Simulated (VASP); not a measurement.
# BW (Cmcm) in VASP: a series of runs, part 2 of 3

VASP 6.6.1.

### Step 3. Single point, PBEsol

This run uses another cell than the first one, of 9.96 Å³/atom, 1.021 times its volume.

Input file INCAR:

```
ALGO     = Normal         # electronic algorithm
EDIFF    = 1E-6           # SCF threshold, eV
ENCUT    = 520            # plane-wave cutoff, eV
GGA      = PS             # functional
ISIF     = 2              # what is computed and relaxed
ISMEAR   = -1             # smearing method
LASPH    = True           # aspherical terms in the spheres
LCHARG   = True           # write CHGCAR
LELF     = True           # ELF
LREAL    = False          # projectors in reciprocal space
LVHAR    = True         
LWAVE    = False          # write WAVECAR
NBANDS   = 25             # bands
NELM     = 80             # most SCF steps
PREC     = Accurate       # precision mode
SIGMA    = 0.1            # smearing width, eV
```

Input file KPOINTS:

```
k-points
0
Gamma
  8 8 8
```

Input file POSCAR:

```
BW
1.0
    1.5595397862     -4.1837965951      0.0000000000
    1.5595397862      4.1837965951      0.0000000000
    0.0000000000      0.0000000000      3.0532958316
B W
2 2
Direct
    0.5610220000      0.4389780000      0.2500000000
    0.4389780000      0.5610220000      0.7500000000
    0.8553850000      0.1446150000      0.2500000000
    0.1446150000      0.8553850000      0.7500000000
```

Potentials or basis: VASP PAW PBE potentials, release 64 (B, W_sv).

Started as:

```sh
> cat potpaw_PBE.64/B/POTCAR potpaw_PBE.64/W_sv/POTCAR > POTCAR
> mpirun -np 1 vasp_std > vasp.out
```

OUTCAR:

```text
EDIFF = 1E-6
   ENCUT = 520
   GGA = PS
   ISIF = 2
   ISMEAR = -1
   LASPH = True
   LREAL = False
   NELM = 80
   PREC = Accurate

 ion  position               nearest neighbor table
   1  0.561  0.439  0.250-   2 1.84   2 1.84   4 2.29   4 2.29   4 2.29   4 2.29   3 2.32   3 2.32
                             3 2.46
   2  0.439  0.561  0.750-   1 1.84   1 1.84   3 2.29   3 2.29   3 2.29   3 2.29   4 2.32   4 2.32
                             4 2.46
   3  0.855  0.145  0.250-   2 2.29   2 2.29   2 2.29   2 2.29   1 2.32   1 2.32   1 2.46   4 2.81
                             4 2.81   4 2.81   4 2.81   4 2.86   4 2.86
   4  0.145  0.855  0.750-   1 2.29   1 2.29   1 2.29   1 2.29   2 2.32   2 2.32   2 2.46   3 2.81
                             3 2.81   3 2.81   3 2.81   3 2.86   3 2.86

  LATTYP: Found a base centered orthorhombic cell.
 ALAT       =     3.1190795724
 B/A-ratio  =     2.6827123182
 C/A-ratio  =     0.9789092457

  Lattice vectors:

 A1 = (   1.5595397862,  -4.1837965951,   0.0000000000)
 A2 = (   1.5595397862,   4.1837965951,   0.0000000000)
 A3 = (   0.0000000000,   0.0000000000,   3.0532958316)

Analysis of symmetry for initial positions (statically):
=====================================================================
 Subroutine PRICEL returns:
 Original cell was already a primitive cell.

 Routine SETGRP: Setting up the symmetry group for a
 base centered orthorhombic supercell.

 Subroutine GETGRP returns: Found  8 space group operations
 (whereof  4 operations were pure point group operations)
 out of a pool of  8 trial point group operations.

The static configuration has the point symmetry C_2h.
 The point group associated with its full space group is D_2h.

Analysis of symmetry for dynamics (positions and initial velocities):
=====================================================================
 Subroutine PRICEL returns:
 Original cell was already a primitive cell.

[... 125 lines left out ...]
   EMIN   =  10.00;   EMAX   =-10.00  energy-range for DOS
   EFERMI =   0.00;   METHOD = LEGACY
   ISMEAR =    -1;   SIGMA  =   0.10  broadening in eV -4-tet -1-fermi 0-gaus
   EFERMI_NEDOS =   21; number of points for ismear=-14 and -15
   IALGO  =     38    algorithm
   IMIX   =      4    mixing-type and parameters
     AMIX     =   0.40;   BMIX     =  1.00
     AMIX_MAG =   1.60;   BMIX_MAG =  1.00
  volume/ion in A,a.u.               =       9.96        67.22
  Fermi-wavevector in a.u.,A,eV,Ry     =   1.552789  2.934346 32.805746  2.411154
  Thomas-Fermi vector in A             =   2.657114
   LORBIT       =      0    0 simple, 1 ext, 2 COOP (PROOUT), +10 PAW based schemes
   GGA     = PS    functional components
   LHFCALC =     F    Hartree Fock is set to
   AEXX    =    0.0000 exact exchange contribution
   IVDW    =     0    specifies the selected vdW correction
   LEPSILON=     F    determine dielectric tensor
   LRPA    =     F    only Hartree local field effects (RPA)
 non-spin polarized calculation
  energy-cutoff  :      520.00
  volume of cell :       39.84
 maximum number of plane-waves:      1086
 NGX is ok and might be reduce to    36
   NGX = 17   NGY = 17   NGZ = 11

 number of electron      33.9999999 magnetization

 Free energy of the ion-electron system (eV)
  ---------------------------------------------------
  ext. energy  EPLUGINS =         0.00000000
  ---------------------------------------------------
  free energy    TOTEN  =       -43.30463115 eV

  energy without entropy =      -43.25719350  energy(sigma->0) =      -43.28091233

 E-fermi :  12.5377     XC(G=0): -14.0205

 val. band max:       12.5260217420   @ k =   0.3750   0.2500   0.3750
 cond. band min:      12.5404350650   @ k =   0.5000   0.1250   0.0000
 fundamental gap:      0.0144133231
 Fermi energy:        12.5376780428

 k-point     1 :       0.0000    0.0000    0.0000
  band No.  band energies     occupation
      1     -61.9892      2.00000
      2     -61.8624      2.00000
      3     -26.7490      2.00000
      4     -26.3007      2.00000
      5     -26.2995      2.00000
      6     -26.0427      2.00000
[... 661 lines left out ...]
     24      19.1965      0.00000
     25      19.9335      0.00000

 [... further k-points ...]
[... 5 lines left out ...]
  --------------------------------------------------------------------------------------
  -------------------------------------------------------------------------------------
  Total        3.1631044      3.0571473      3.0433367      0.0000000      0.0000000      0.0000000
  in kB      127.1915341    122.9308949    122.3755592      0.0000000      0.0000000      0.0000000
  external PRESSURE =     124.1659961 kB  Pullay stress =       0.0000000 kB

 VOLUME and BASIS-vectors are now :
 -----------------------------------------------------------------------------
  energy-cutoff  :      520.00
  volume of cell :       39.84
      direct lattice vectors                 reciprocal lattice vectors
     1.559539786 -4.183796595  0.000000000     0.320607403 -0.119508678  0.000000000
     1.559539786  4.183796595  0.000000000     0.320607403  0.119508678  0.000000000
     0.000000000  0.000000000  3.053295832     0.000000000  0.000000000  0.327514940

 POSITION                                       TOTAL-FORCE (eV/Angst)
 -----------------------------------------------------------------------------------
      1.55954     -0.51061      0.76332         0.000000     -0.075058     -0.000000
      1.55954      0.51061      2.28997         0.000000      0.075058     -0.000000
      1.55954     -2.97372      0.76332         0.000000      0.149600     -0.000000
      1.55954      2.97372      2.28997         0.000000     -0.149600      0.000000
 -----------------------------------------------------------------------------------
    total drift:                               -0.000000     -0.000000     -0.000000

  FREE ENERGIE OF THE ION-ELECTRON SYSTEM (eV)
  ---------------------------------------------------
  free  energy   TOTEN  =       -43.3046311529 eV

  energy  without entropy=      -43.2571934986  energy(sigma->0) =      -43.28091233
```

It took 2.2 min on 1 thread of Intel Xeon Platinum 8488C (Sapphire Rapids), shared host; peak memory 0.24 GiB.

What came out:

| Property | Result |
| --- | --- |
| Free energy | -43.3046 eV |
| Pressure | 12.4 GPa |
| Largest force | 0.150 eV/Å |
| Band gap on the k mesh | zero (band 17 reaches 15.13 eV, above the bottom of band 18 at 10.80 eV) |

Forces on the atoms (eV/Å):
```
B    0.000 -0.075  0.000
B    0.000  0.075  0.000
W    0.000  0.150  0.000
W    0.000 -0.150  0.000
```

Stress tensor (GPa, compression positive):
```
12.72  0.00  0.00
 0.00 12.29  0.00
 0.00  0.00 12.24
```

Caveat: the PAW data sets were made with another functional, which shifts forces and pressure a little; spin-orbit coupling is left out, which moves the levels of the heavy elements.

### Step 4. Single point, PBEsol

This run uses another cell than the first one, of 10.17 Å³/atom, 1.043 times its volume.

Input file INCAR:

```
PREC = Accurate ; ENCUT = 520
EDIFF = 1E-7 ; ISMEAR = -1
SIGMA = 0.1 ; LREAL = F
LASPH = T ; NELM = 100
ALGO = Normal ; ISIF = 2
LWAVE = F ; LCHARG = T
GGA = PS ; LELF = T
LVHAR = T ; NBANDS = 25
```

Input file KPOINTS:

```
regular mesh
0
Gamma
  8 8 8
```

Input file POSCAR:

```
BW
1.0
    1.5702955729     -4.2126512766      0.0000000000
    1.5702955729      4.2126512766      0.0000000000
    0.0000000000      0.0000000000      3.0743537097
B W
2 2
Direct
    0.5610220000      0.4389780000      0.2500000000
    0.4389780000      0.5610220000      0.7500000000
    0.8553850000      0.1446150000      0.2500000000
    0.1446150000      0.8553850000      0.7500000000
```

Started as:

```sh
> cat potpaw_PBE.64/B/POTCAR potpaw_PBE.64/W_sv/POTCAR > POTCAR
> mpirun -np 1 vasp_std > vasp.out
```

Wall time 2.4 min (1 thread of Intel Xeon Platinum 8488C (Sapphire Rapids), shared host); peak memory 0.24 GiB.

It converged, with:

| Quantity | Value |
| --- | --- |
| Free energy | -43.3482 eV |
| Pressure | 4.3 GPa |
| Largest force | 0.081 eV/Å |
| Band gap on the k mesh | zero (band 17 reaches 14.75 eV, above the bottom of band 18 at 10.55 eV) |

Forces on the atoms (eV/Å):
```
B    0.000 -0.057  0.000
B    0.000  0.057  0.000
W    0.000  0.081  0.000
W    0.000 -0.081  0.000
```

Stress tensor (GPa, compression positive):
```
4.61 0.00 0.00
0.00 4.04 0.00
0.00 0.00 4.17
```

Levels at points of the mesh, in eV from the Fermi level:
```tsv
k point	band 15	band 16	band 17	band 18	band 19	band 20
(0.00, 0.00, 0.00)	-2.87	-1.31	-0.72	0.02	1.22	1.23
(0.50, 0.00, 0.00)	-3.17	-2.46	-0.66	-0.04	1.43	1.55
(0.50, 0.50, 0.00)	-3.71	-0.65	-0.19	0.87	0.96	2.13
(0.00, 0.00, 0.50)	-3.82	-3.82	2.26	2.26	2.52	2.52
(0.50, 0.00, 0.50)	-3.18	-3.18	2.33	2.33	2.89	2.89
(0.50, 0.50, 0.50)	-3.40	-3.40	-1.17	-1.17	0.02	0.02
```

Caveat: the PAW data sets were made with another functional, which shifts forces and pressure a little; spin-orbit coupling is left out, which moves the levels of the heavy elements.

### Step 5. Single point, PBEsol

This run uses another cell than the first one, of 10.38 Å³/atom, 1.064 times its volume.

Input file INCAR:

```
PREC = Accurate ; ENCUT = 520
EDIFF = 1E-6 ; ISMEAR = -1
SIGMA = 0.1 ; LREAL = F
LASPH = T ; NELM = 60
ALGO = Normal ; ISIF = 2
LWAVE = F ; LCHARG = F
GGA = PS ; NBANDS = 25
```

Input file KPOINTS:

```
Automatic mesh
0
Gamma
  8 8 8
```

Input file POSCAR:

```
BW
1.0
    1.5809060000     -4.2411160000      0.0000000000
    1.5809060000      4.2411160000      0.0000000000
    0.0000000000      0.0000000000      3.0951270000
B W
2 2
Direct
    0.5610220000      0.4389780000      0.2500000000
    0.4389780000      0.5610220000      0.7500000000
    0.8553850000      0.1446150000      0.2500000000
    0.1446150000      0.8553850000      0.7500000000
```

Started as:

```sh
> cat potpaw_PBE.64/B/POTCAR potpaw_PBE.64/W_sv/POTCAR > POTCAR
> mpirun -np 1 vasp_std > vasp.out
```

Run time: 2 min. Hardware: 1 thread of Intel Xeon Platinum 8488C (Sapphire Rapids), shared host; peak memory 0.24 GiB.

Results (log left out):

```
Free energy            : -43.3516 eV
Pressure               : -3.1 GPa
Largest force          : 0.039 eV/Å
Band gap on the k mesh : zero (band 17 reaches 14.39 eV, above the bottom of band 18 at 10.31 eV)
```

Forces on the atoms (eV/Å):
```
B    0.000 -0.039  0.000
B    0.000  0.039  0.000
W    0.000  0.014  0.000
W    0.000 -0.014  0.000
```

Stress tensor (GPa, compression positive):
```
-2.71  0.00  0.00
 0.00 -3.44  0.00
 0.00  0.00 -3.16
```

Levels at points of the mesh, in eV from the Fermi level:
| k point | band 15 | band 16 | band 17 | band 18 | band 19 | band 20 |
| --- | --- | --- | --- | --- | --- | --- |
| (0.00, 0.00, 0.00) | -2.81 | -1.28 | -0.70 | 0.01 | 1.18 | 1.19 |
| (0.50, 0.00, 0.00) | -3.09 | -2.43 | -0.64 | -0.04 | 1.40 | 1.50 |
| (0.50, 0.50, 0.00) | -3.62 | -0.64 | -0.19 | 0.84 | 0.93 | 2.08 |
| (0.00, 0.00, 0.50) | -3.77 | -3.77 | 2.19 | 2.19 | 2.44 | 2.44 |
| (0.50, 0.00, 0.50) | -3.15 | -3.15 | 2.26 | 2.26 | 2.80 | 2.80 |
| (0.50, 0.50, 0.50) | -3.31 | -3.31 | -1.14 | -1.14 | 0.04 | 0.04 |

Caveat: the PAW data sets were made with another functional, which shifts forces and pressure a little; spin-orbit coupling is left out, which moves the levels of the heavy elements.

(Continued in part 3 of 3.)
